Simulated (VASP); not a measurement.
# YCl (R-3m) in VASP: single point with r2SCAN

Aim: the single point of YCl with r2SCAN.

All numbers are computed with VASP 6.6.1; they aren't measurements. Logs are shortened: lines on timing, memory, paths and dates and some standing lists are left out, and cuts for length are marked.

### Step 1. The cell of the first run

The structure is trigonal, space group R-3m (No. 166). The conventional cell has a = 3.752 Å, b = 3.752 Å, c = 27.525 Å, α = 90.00°, β = 90.00°, γ = 120.00°. Y (site symmetry 3m) has 3 Cl at 2.75 Å and 3 Y at 3.51 Å within 3.6 Å. Within 3.6 Å of Cl (site symmetry 3m) lie 3 Y at 2.75 Å.

### Step 2. Single point, r2SCAN

File POSCAR:

```
YCl
1.0
    1.8761506230      1.0831960672      9.1750000000
   -1.8761506230      1.0831960672      9.1750000000
    0.0000000000     -2.1663921344      9.1750000000
Y Cl
2 2
Direct
    0.2168300000      0.2168300000      0.2168300000
    0.7831700000      0.7831700000      0.7831700000
    0.3883000000      0.3883000000      0.3883000000
    0.6117000000      0.6117000000      0.6117000000
```

File INCAR.step1:

```
SYSTEM = YCl
ALGO = Normal ; EDIFF = 1E-4
ENCUT = 520 ; GGA = PE
ISMEAR = 0 ; LASPH = .TRUE.
LCHARG = .FALSE. ; LREAL = .FALSE.
LWAVE = .TRUE. ; NBANDS = 26
NELM = 80 ; PREC = Accurate
SIGMA = 0.1
```

File INCAR.step2:

```
SYSTEM = YCl
ALGO = Normal ; EDIFF = 1E-7
ENCUT = 520 ; ISIF = 2
ISMEAR = 0 ; ISTART = 1
LASPH = .TRUE. ; LCHARG = .FALSE.
LMIXTAU = .TRUE. ; LREAL = .FALSE.
LWAVE = .FALSE. ; METAGGA = R2SCAN
NBANDS = 26 ; NELM = 80
PREC = Accurate ; SIGMA = 0.1
```

File KPOINTS:

```
k-points
0
G
  6 6 6
  0 0 0
```

Potentials or basis: VASP PAW PBE potentials, release 64 (Y_sv, Cl).

Launch:

```console
$ cat potpaw_PBE.64/Y_sv/POTCAR potpaw_PBE.64/Cl/POTCAR > POTCAR
$ cp INCAR.step1 INCAR
$ mpirun -np 1 vasp_std > vasp.out
$ cp INCAR.step2 INCAR
$ mpirun -np 1 vasp_std > vasp.out
```

OUTCAR:

```text
SYSTEM = YCl
   EDIFF = 1E-7
   ENCUT = 520
   ISIF = 2
   ISMEAR = 0
   ISTART = 1
   LASPH = .TRUE.
   LREAL = .FALSE.
   METAGGA = R2SCAN
   NELM = 80
   PREC = Accurate

 ion  position               nearest neighbor table
   1  0.217  0.217  0.217-   4 2.75   4 2.75   4 2.75   2 3.51   2 3.51   2 3.51
   2  0.783  0.783  0.783-   3 2.75   3 2.75   3 2.75   1 3.51   1 3.51   1 3.51
   3  0.388  0.388  0.388-   2 2.75   2 2.75   2 2.75
   4  0.612  0.612  0.612-   1 2.75   1 2.75   1 2.75

  LATTYP: Found a trigonal (rhomboedric) cell.
 ALAT       =     9.4272944093
 COS(alpha) =     0.9207879488

  Lattice vectors:

 A1 = (   1.8761506230,   1.0831960672,   9.1750000000)
 A2 = (  -1.8761506230,   1.0831960672,   9.1750000000)
 A3 = (   0.0000000000,  -2.1663921344,   9.1750000000)

Analysis of symmetry for initial positions (statically):
=====================================================================
 Subroutine PRICEL returns:
 Original cell was already a primitive cell.

 Routine SETGRP: Setting up the symmetry group for a
 trigonal (rhombohedral) supercell.

 Subroutine GETGRP returns: Found 12 space group operations
 (whereof 12 operations were pure point group operations)
 out of a pool of 12 trial point group operations.

The static configuration has the point symmetry D_3d.

Analysis of symmetry for dynamics (positions and initial velocities):
=====================================================================
 Subroutine PRICEL returns:
 Original cell was already a primitive cell.

 Routine SETGRP: Setting up the symmetry group for a
 trigonal (rhombohedral) supercell.

 Subroutine GETGRP returns: Found 12 space group operations
 (whereof 12 operations were pure point group operations)
 out of a pool of 12 trial point group operations.

The dynamic configuration has the point symmetry D_3d.

 Subroutine INISYM returns: Found 12 space group operations
 (whereof 12 operations are pure point group operations),
 and found     1 'primitive' translations

----------------------------------------------------------------------------------------

                                     Primitive cell

  volume of cell :     111.8748

  direct lattice vectors                    reciprocal lattice vectors
     1.876150623  1.083196067  9.175000000     0.266503123  0.153865650  0.036330609
    -1.876150623  1.083196067  9.175000000    -0.266503123  0.153865650  0.036330609
     0.000000000 -2.166392134  9.175000000     0.000000000 -0.307731299  0.036330609

  length of vectors
     9.427294409  9.427294409  9.427294409     0.309868465  0.309868465  0.309868465

  position of ions in fractional coordinates (direct lattice)
     0.216830000  0.216830000  0.216830000
     0.783170000  0.783170000  0.783170000
     0.388300000  0.388300000  0.388300000
     0.611700000  0.611700000  0.611700000

  ion indices of the primitive-cell ions
   primitive index   ion index
                 1           1
                 2           2
                 3           3
                 4           4

----------------------------------------------------------------------------------------

 KPOINTS: k-points

Automatic generation of k-mesh.
 Grid dimensions read from file:
 generate k-points for:    6    6    6

 Generating k-lattice:

  Cartesian coordinates                     Fractional coordinates (reciprocal lattice)
     0.044417187  0.025644275  0.006055101     0.166666667  0.000000000  0.000000000
    -0.044417187  0.025644275  0.006055101     0.000000000  0.166666667  0.000000000
     0.000000000 -0.051288550  0.006055101     0.000000000  0.000000000  0.166666667

  Length of vectors
     0.051644744  0.051644744  0.051644744

  Shift w.r.t. Gamma in fractional coordinates (k-lattice)
     0.000000000  0.000000000  0.000000000

 Subroutine IBZKPT returns following result:
 ===========================================

 Found     32 irreducible k-points:

 Following reciprocal coordinates:
            Coordinates               Weight
  0.000000  0.000000  0.000000      1.000000
  0.166667  0.000000 -0.000000      6.000000
  0.333333  0.000000 -0.000000      6.000000
  0.500000 -0.000000  0.000000      3.000000
  0.166667  0.166667 -0.000000      6.000000
  0.333333  0.166667  0.000000     12.000000
[... 16 lines left out ...]
  0.500000  0.500000  0.166667      6.000000
 -0.333333  0.500000  0.166667     12.000000
 [... further k-points ...]
   k-points           NKPTS =     32   k-points in BZ     NKDIM =     32   number of bands    NBANDS=     26
   number of dos      NEDOS =    301   number of ions     NIONS =      4
   total plane-waves  NPLWV = 343000
   dimension x,y,z NGX =    70 NGY =   70 NGZ =   70
   dimension x,y,z NGXF=   140 NGYF=  140 NGZF=  140
   ions per type =               2   2
   NGX,Y,Z   is equivalent  to a cutoff of  12.34, 12.34, 12.34 a.u.
   NGXF,Y,Z  is equivalent  to a cutoff of  24.69, 24.69, 24.69 a.u.
 SYSTEM =  YCl
   PREC   = accura    normal or accurate (medium, high low for compatibility)
   ISTART =      1    job   : 0-new  1-cont  2-samecut
   ICHARG =      0    charge: 1-file 2-atom 10-const
   ISPIN  =      1    spin polarized calculation?
   LNONCOLLINEAR =      F non collinear calculations
   LSORBIT =      F    spin-orbit coupling
   LASPH  =      T    aspherical Exc in radial PAW
   ENCUT  =  520.0 eV  38.22 Ry    6.18 a.u.  17.53 17.53 17.53*2*pi/ulx,y,z
   NELM   =     80;   NELMIN=  2; NELMDL=  0     # of ELM steps
   EDIFF  = 0.1E-06   stopping-criterion for ELM
   LREAL  =      F    real-space projection
   EDIFFG = 0.1E-05   stopping-criterion for IOM
   NSW    =      0    number of steps for IOM
   IBRION =     -1    ionic relax: 0-MD 1-quasi-New 2-CG
   NFREE  =      0    steps in history (QN), initial steepest desc. (CG)
   ISIF   =      2    stress and relaxation
   ISYM   =      2    0-nonsym 1-usesym 2-fastsym
   POTIM  = 0.5000    time-step for ionic-motion
   TEBEG  =    0.0;   TEEND  =   0.0 temperature during run
   PSTRESS=    0.0 pullay stress
   NELECT =      36.0000    total number of electrons
   NUPDOWN=      -1.0000    fix difference up-down
   EMIN   =  10.00;   EMAX   =-10.00  energy-range for DOS
   EFERMI =   0.00;   METHOD = LEGACY
   ISMEAR =     0;   SIGMA  =   0.10  broadening in eV -4-tet -1-fermi 0-gaus
   EFERMI_NEDOS =   21; number of points for ismear=-14 and -15
   IALGO  =     38    algorithm
   IMIX   =      4    mixing-type and parameters
     AMIX     =   0.40;   BMIX     =  1.00
     AMIX_MAG =   1.60;   BMIX_MAG =  1.00
  volume/ion in A,a.u.               =      27.97       188.74
  Fermi-wavevector in a.u.,A,eV,Ry     =   1.121842  2.119974 17.123328  1.258529
  Thomas-Fermi vector in A             =   2.258498
   LORBIT       =      0    0 simple, 1 ext, 2 COOP (PROOUT), +10 PAW based schemes
   METAGGA = R2SCAN    functional components
   LHFCALC =     F    Hartree Fock is set to
   AEXX    =    0.0000 exact exchange contribution
   IVDW    =     0    specifies the selected vdW correction
   LEPSILON=     F    determine dielectric tensor
   LRPA    =     F    only Hartree local field effects (RPA)
 non-spin polarized calculation
 Gauss-broadening in eV      SIGMA  =   0.10
  energy-cutoff  :      520.00
  volume of cell :      111.87
 maximum number of plane-waves:      3029
   NGX = 35   NGY = 35   NGZ = 35

 number of electron      35.9999998 magnetization

 Free energy of the ion-electron system (eV)
  ---------------------------------------------------
  ext. energy  EPLUGINS =         0.00000000
  ---------------------------------------------------
  free energy    TOTEN  =       -59.43127357 eV

  energy without entropy =      -59.36637635  energy(sigma->0) =      -59.39882496

 E-fermi :   3.3349     XC(G=0):  -9.4937

 val. band max:        3.3306550530   @ k =   0.5000   0.3333   0.1667
 cond. band min:       3.3378158077   @ k =  -0.3333   0.5000   0.1667
 fundamental gap:      0.0071607547
 Fermi energy:         3.3348696098

 k-point     1 :       0.0000    0.0000    0.0000
  band No.  band energies     occupation
      1     -41.0388      2.00000
      2     -40.9954      2.00000
      3     -20.5821      2.00000
      4     -20.2770      2.00000
      5     -20.2512      2.00000
      6     -20.2512      2.00000
[... 18 lines left out ...]
     25       6.5771      0.00000
     26       7.0566      0.00000

 k-point     2 :       0.1667    0.0000   -0.0000
  band No.  band energies     occupation
      1     -41.0294      2.00000
      2     -40.9912      2.00000
      3     -20.5419      2.00000
      4     -20.3893      2.00000
      5     -20.2916      2.00000
      6     -20.2747      2.00000
[... 18 lines left out ...]
     25       6.9106      0.00000
     26       7.2042      0.00000

 k-point     3 :       0.3333    0.0000   -0.0000
  band No.  band energies     occupation
      1     -41.0092      2.00000
      2     -40.9842      2.00000
      3     -20.5545      2.00000
      4     -20.5205      2.00000
      5     -20.3904      2.00000
      6     -20.3195      2.00000
[... 18 lines left out ...]
     25       7.6943      0.00000
     26       8.0357      0.00000

 k-point     4 :       0.5000   -0.0000    0.0000
  band No.  band energies     occupation
      1     -40.9970      2.00000
      2     -40.9827      2.00000
      3     -20.6219      2.00000
      4     -20.6029      2.00000
      5     -20.3411      2.00000
      6     -20.3196      2.00000
[... 18 lines left out ...]
     25       8.3529      0.00000
     26       8.4596      0.00000
[... 496 lines left out ...]
      1     -40.9970      2.00000
      2     -40.9827      2.00000
      3     -20.5790      2.00000
      4     -20.5549      2.00000
      5     -20.4142      2.00000
      6     -20.3363      2.00000
[... 18 lines left out ...]
     25       8.3044      0.00000
     26       8.5976      0.00000

 k-point    23 :       0.5000    0.5000    0.1667
  band No.  band energies     occupation
      1     -41.0092      2.00000
      2     -40.9842      2.00000
      3     -20.5550      2.00000
      4     -20.5207      2.00000
      5     -20.3896      2.00000
      6     -20.3195      2.00000
[... 18 lines left out ...]
     25       7.6684      0.00000
     26       8.3206      0.00000

 k-point    24 :      -0.3333    0.5000    0.1667
  band No.  band energies     occupation
      1     -40.9970      2.00000
      2     -40.9827      2.00000
      3     -20.5790      2.00000
      4     -20.5551      2.00000
      5     -20.4140      2.00000
      6     -20.3362      2.00000
[... 18 lines left out ...]
     25       8.2475      0.00000
     26       8.3978      0.00000

 [... further k-points ...]

------------------------ aborting loop because EDIFF is reached ----------------------------------------

  FORCE on cell =-STRESS in cart. coord.  units (eV):
  Direction    XX          YY          ZZ          XY          YZ          ZX
  --------------------------------------------------------------------------------------
  -------------------------------------------------------------------------------------
  Total        0.6935394      0.6935394      1.6297405      0.0000000      0.0000000      0.0000000
  in kB        9.9322960      9.9322960     23.3397897      0.0000000      0.0000000      0.0000000
  external PRESSURE =      14.4014605 kB  Pullay stress =       0.0000000 kB

 VOLUME and BASIS-vectors are now :
 -----------------------------------------------------------------------------
  energy-cutoff  :      520.00
  volume of cell :      111.87
      direct lattice vectors                 reciprocal lattice vectors
     1.876150623  1.083196067  9.175000000     0.266503123  0.153865650  0.036330609
    -1.876150623  1.083196067  9.175000000    -0.266503123  0.153865650  0.036330609
     0.000000000 -2.166392134  9.175000000     0.000000000 -0.307731299  0.036330609

 POSITION                                       TOTAL-FORCE (eV/Angst)
 -----------------------------------------------------------------------------------
      0.00000      0.00000      5.96825         0.000000      0.000000      0.203236
      0.00000      0.00000     21.55675         0.000000      0.000000     -0.203236
      0.00000      0.00000     10.68796         0.000000     -0.000000     -0.109680
      0.00000      0.00000     16.83704         0.000000      0.000000      0.109680
 -----------------------------------------------------------------------------------
    total drift:                               -0.000000      0.000000     -0.000000

  FREE ENERGIE OF THE ION-ELECTRON SYSTEM (eV)
  ---------------------------------------------------
  free  energy   TOTEN  =       -59.4312735660 eV

  energy  without entropy=      -59.3663763548  energy(sigma->0) =      -59.39882496
```

Run time: 23 min. Hardware: 1 thread of Intel Xeon 6975P-C (Granite Rapids), shared host; peak memory 0.86 GiB.

Results:

```yaml
Free_energy: -59.4313 eV
Pressure: 1.4 GPa
Largest_force: 0.203 eV/Å
Band_gap_on_the_k_mesh: zero (band 18 reaches 3.41 eV, above the bottom of band 19 at 3.24 eV)
```

Forces on the atoms (eV/Å):
```
Y    0.000  0.000  0.203
Y    0.000  0.000 -0.203
Cl   0.000  0.000 -0.110
Cl   0.000  0.000  0.110
```

Stress tensor (GPa, compression positive):
```
0.99 0.00 0.00
0.00 0.99 0.00
0.00 0.00 2.33
```

Caveat: the PAW data sets were made with another functional, which shifts forces and pressure a little.
